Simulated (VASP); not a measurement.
# Na3PS4 (P1) in VASP: notebook, part 2 of 2

VASP 6.6.1. The steps go on from the part before.

## Step 4: Single point, PBEsol

INCAR

```
SYSTEM = Na3PS4
PREC     = Accurate       ! precision mode
ENCUT    = 520            ! plane-wave cutoff, eV
EDIFF    = 1E-7           ! SCF threshold, eV
ISMEAR   = -1             ! smearing method
SIGMA    = 0.02           ! smearing width, eV
LREAL    = Auto         
LASPH    = .TRUE.         ! aspherical terms in the spheres
NELM     = 100            ! most SCF steps
ALGO     = Normal         ! electronic algorithm
ISIF     = 2              ! what is computed and relaxed
LWAVE    = .FALSE.        ! write WAVECAR
LCHARG   = .FALSE.        ! write CHGCAR
GGA      = PS             ! functional
NBANDS   = 64             ! bands
```

KPOINTS

```
Automatic mesh
0
Gamma
  2 2 2
  0.5 0.5 0.5
```

POSCAR

```
Na3PS4
1.0
    6.9466685600      0.0000000000      0.0000000000
    0.0000000000      6.9466685600      0.0000000000
    0.0000000000      0.0000000000      6.9466685600
Na P S
6 2 8
Direct
    0.4987646913     -0.0717159593      0.0072115143
   -0.0112695747      0.5943535328      0.4972561984
    0.0003931381      0.0947871623      0.4994607084
    0.5004063415      0.3965827614      0.0067145855
    0.0359995583      0.4879035139     -0.0183172695
    0.4935070632     -0.0070161689      0.5189661733
    0.0017559496      0.0001491362     -0.0049462558
    0.4918330233      0.5063762535      0.5046469354
    0.8248134988      0.1722352218      0.1438919953
    0.3248427618      0.6587428147      0.7009840700
    0.3152089352      0.3239755835      0.3450707313
    0.8361042347      0.8422608549      0.8007429679
    0.2130811319      0.1468407469      0.8293110504
    0.6423137885      0.6940429010      0.3271879147
    0.1486158424      0.8244216563      0.1865891526
    0.6884484208      0.3348366170      0.6584141680
```

Potentials or basis: VASP PAW PBE potentials, release 64 (Na_pv, P, S).

Run with:

```console
cat potpaw_PBE.64/Na_pv/POTCAR potpaw_PBE.64/P/POTCAR potpaw_PBE.64/S/POTCAR > POTCAR
mpirun -np 1 vasp_std > vasp.out
```

OUTCAR:

```text
SYSTEM = Na3PS4
   PREC = Accurate
   ENCUT = 520
   EDIFF = 1E-7
   ISMEAR = -1
   LREAL = Auto
   LASPH = .TRUE.
   NELM = 100
   ISIF = 2
   GGA = PS

 ion  position               nearest neighbor table
   1  0.499  0.928  0.007-  13 2.79
   2  0.989  0.594  0.497-  10 2.77  14 2.77
   3  0.000  0.095  0.499-  13 2.75
   4  0.500  0.397  0.007-  11 2.73  16 2.78
   5  0.036  0.488  0.982-
   6  0.494  0.993  0.519-  14 2.68
[... 474 lines left out ...]
  -------------------------------------------------------------------------------------
  Total       -1.6538053      0.6022623     -1.4404634     -1.5199577      0.9818667     -0.1884942
  in kB       -7.9043329      2.8785017     -6.8846693     -7.2646107      4.6928143     -0.9009045
  external PRESSURE =      -3.9701668 kB  Pullay stress =       0.0000000 kB

 VOLUME and BASIS-vectors are now :
 -----------------------------------------------------------------------------
  energy-cutoff  :      520.00
  volume of cell :      335.22
      direct lattice vectors                 reciprocal lattice vectors
     6.946668560  0.000000000  0.000000000     0.143953896  0.000000000  0.000000000
     0.000000000  6.946668560  0.000000000     0.000000000  0.143953896  0.000000000
     0.000000000  0.000000000  6.946668560     0.000000000  0.000000000  0.143953896

 POSITION                                       TOTAL-FORCE (eV/Angst)
 -----------------------------------------------------------------------------------
      3.46475      6.44848      0.05010         0.042896     -0.225574      0.048799
      6.86838      4.12878      3.45427        -0.016473     -0.068263     -0.047496
      0.00273      0.65846      3.46959        -0.076932     -0.109449     -0.052740
      3.47616      2.75493      0.04664         0.139794      0.290562     -0.117576
      0.25008      3.38930      6.81942        -0.130041      0.116000     -0.058919
      3.42823      6.89793      3.60509        -0.090860      0.221546      0.175101
[... 8 lines left out ...]
      1.03238      5.72698      1.29617        -0.128828      0.207883     -0.184288
      4.78242      2.32600      4.57379        -0.295977      0.348612     -0.424272
 -----------------------------------------------------------------------------------
    total drift:                                0.001331      0.000531     -0.003120

  FREE ENERGIE OF THE ION-ELECTRON SYSTEM (eV)
  ---------------------------------------------------
  free  energy   TOTEN  =       -69.1161275215 eV

  energy  without entropy=      -69.1161275214  energy(sigma->0) =      -69.11612752
```

OSZICAR:

```text
N       E                     dE             d eps       ncg     rms          rms(c)
DAV:   1     0.970707027659E+03    0.97071E+03   -0.45575E+04   512   0.157E+03
DAV:   2     0.723573409445E+02   -0.89835E+03   -0.85956E+03   544   0.402E+02
DAV:   3    -0.638969107555E+02   -0.13625E+03   -0.13085E+03   616   0.161E+02
DAV:   4    -0.710966072045E+02   -0.71997E+01   -0.71177E+01   616   0.360E+01
DAV:   5    -0.713577240111E+02   -0.26112E+00   -0.26044E+00   704   0.734E+00    0.213E+01
DAV:   6    -0.693536287691E+02    0.20041E+01   -0.33183E+00   600   0.596E+00    0.143E+01
DAV:   7    -0.691449843076E+02    0.20864E+00   -0.20576E+00   672   0.466E+00    0.282E+00
DAV:   8    -0.691131660489E+02    0.31818E-01   -0.19378E-01   584   0.168E+00    0.173E+00
DAV:   9    -0.691156553174E+02   -0.24893E-02   -0.25499E-02   584   0.602E-01    0.480E-01
DAV:  10    -0.691156894182E+02   -0.34101E-04   -0.15157E-03   680   0.190E-01    0.263E-01
DAV:  11    -0.691161207482E+02   -0.43133E-03   -0.82989E-04   576   0.144E-01    0.469E-02
DAV:  12    -0.691161197434E+02    0.10047E-05   -0.49703E-05   632   0.413E-02    0.398E-02
DAV:  13    -0.691161230213E+02   -0.32779E-05   -0.10642E-05   608   0.122E-02    0.280E-02
DAV:  14    -0.691161271761E+02   -0.41548E-05   -0.58710E-06   568   0.971E-03    0.125E-02
DAV:  15    -0.691161275107E+02   -0.33453E-06   -0.96414E-07   640   0.409E-03    0.365E-03
DAV:  16    -0.691161275215E+02   -0.10796E-07   -0.18219E-07   440   0.177E-03
   1 F= -.69116128E+02 E0= -.69116128E+02  d E =-.233207E-11
```

Run time: 79 s. Hardware: 1 thread of AMD EPYC 9R45 (Zen 5), shared host; peak memory 0.37 GiB.

What came out:

```
Free energy            : -69.1161 eV
Pressure               : -0.4 GPa
Largest force          : 1.424 eV/Å
Band gap on the k mesh : 2.78 eV (least direct gap 2.81 eV)
```

Forces on the atoms (eV/Å):
```
Na   0.043 -0.226  0.049
Na  -0.016 -0.068 -0.047
Na  -0.077 -0.109 -0.053
Na   0.140  0.291 -0.118
Na  -0.130  0.116 -0.059
Na  -0.091  0.222  0.175
P    0.730 -0.809 -0.918
P    0.153 -0.259  0.328
S   -0.371  0.638  0.420
S    0.423 -0.169 -0.292
S    0.136  0.353  0.103
S    0.338  0.087  0.351
S   -0.672  0.010  0.657
S   -0.180 -0.633  0.012
S   -0.129  0.208 -0.184
S   -0.296  0.349 -0.424
```

Levels at points of the mesh, in eV from the valence-band top:
```csv
k point,band 48,band 49,band 50,band 51,band 52,band 53
"(0.25, 0.25, 0.25)",-0.44,-0.27,-0.06,2.79,3.30,3.80
```

Caveat: the atoms stand as in a frame of molecular dynamics; the PAW data sets were made with another functional, which shifts forces and pressure a little; a shifted mesh leaves out Γ, where band edges can lie. A k mesh can miss the band edges.

## Step 5: The runs side by side

| cell | k mesh | gap on the mesh (eV) | pressure (GPa) | largest force (eV/Å) |
| --- | --- | --- | --- | --- |
| as given, atomic positions A | 4 × 4 × 4 | 1.96 | -0.4 | 1.42 |
| as given, atomic positions B | 2 × 2 × 2, shifted | 2.99 | 0.9 | 1.75 |
| as given, atomic positions A | 2 × 2 × 2, shifted | 2.78 | -0.4 | 1.42 |

Alike in all rows: task single point; level PBEsol; potentials or basis VASP PAW PBE potentials, release 64 (Na_pv, P, S); no spin polarisation; cutoff (eV) 520; smearing fermi-dirac 0.02 eV.

Caveats: the atoms stand as in a frame of molecular dynamics; the PAW data sets were made with another functional, which shifts forces and pressure a little; a shifted mesh leaves out Γ, where band edges can lie (at least some runs).

Total energies depend on the potentials used, so only differences within one code and one set of settings carry meaning.
